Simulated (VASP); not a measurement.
Wanted: the native input for a VASP 6.6.1 run.

* Task: single point
* Functional: PBEsol
* Potentials or basis: VASP PAW PBE potentials, release 64 (Mn_pv, Ni)
* Cutoff: 520 eV
* k mesh: 7 × 7 × 7
* Occupations: fermi-dirac, width 0.1 eV
* Spin: collinear spin, ferromagnetic start
* Starting moments: [5.2, 2.0, 2.0, 2.0] μB
* Dipole correction: no
* Further INCAR settings: ALGO = Normal; EDIFF = 1e-07; NBANDS = 34

The structure of MnNi3 lies in POSCAR:

```
MnNi3
1.0
    3.5029566249      0.0000000000      0.0000000000
    0.0000000000      3.5029566249      0.0000000000
    0.0000000000      0.0000000000      3.5029566249
Mn Ni
1 3
Direct
    0.0000000000      0.0000000000      0.0000000000
    0.0000000000      0.5000000000      0.5000000000
    0.5000000000      0.0000000000      0.5000000000
    0.5000000000      0.5000000000      0.0000000000
```

One way to write it, as run:

INCAR

```
ALGO = Normal ; EDIFF = 1E-7
ENCUT = 520 ; GGA = PS
ISIF = 2 ; ISMEAR = -1
ISPIN = 2 ; LASPH = T
LCHARG = F ; LMAXMIX = 4
LORBIT = 11 ; LREAL = F
LWAVE = F ; MAGMOM = 5.2 2 2 2
NBANDS = 34 ; NELM = 150
PREC = Accurate ; SIGMA = 0.1
```

KPOINTS

```
k-points
0
Gamma
  7 7 7
```

Potentials or basis: VASP PAW PBE potentials, release 64 (Mn_pv, Ni).

Launch:

```bash
$ cat potpaw_PBE.64/Mn_pv/POTCAR potpaw_PBE.64/Ni/POTCAR > POTCAR
$ mpirun -np 1 vasp_std > vasp.out
```

Results of the run:

```json
{
  "Pressure": "0.1 GPa",
  "Net moment": "4.34 μB per cell",
  "Site moments": "Mn +3.02; Ni +0.42 μB",
  "Valence electrons inside the program's atomic spheres": "Mn 11.76; Ni 9.43"
}
```

Caveat: the PAW data sets were made with another functional, which shifts forces and pressure a little.

Run time: 62 s on 1 thread of Intel(R) Xeon(R) 6975P-C (Granite Rapids) (shared host), peak memory 0.19 GiB.
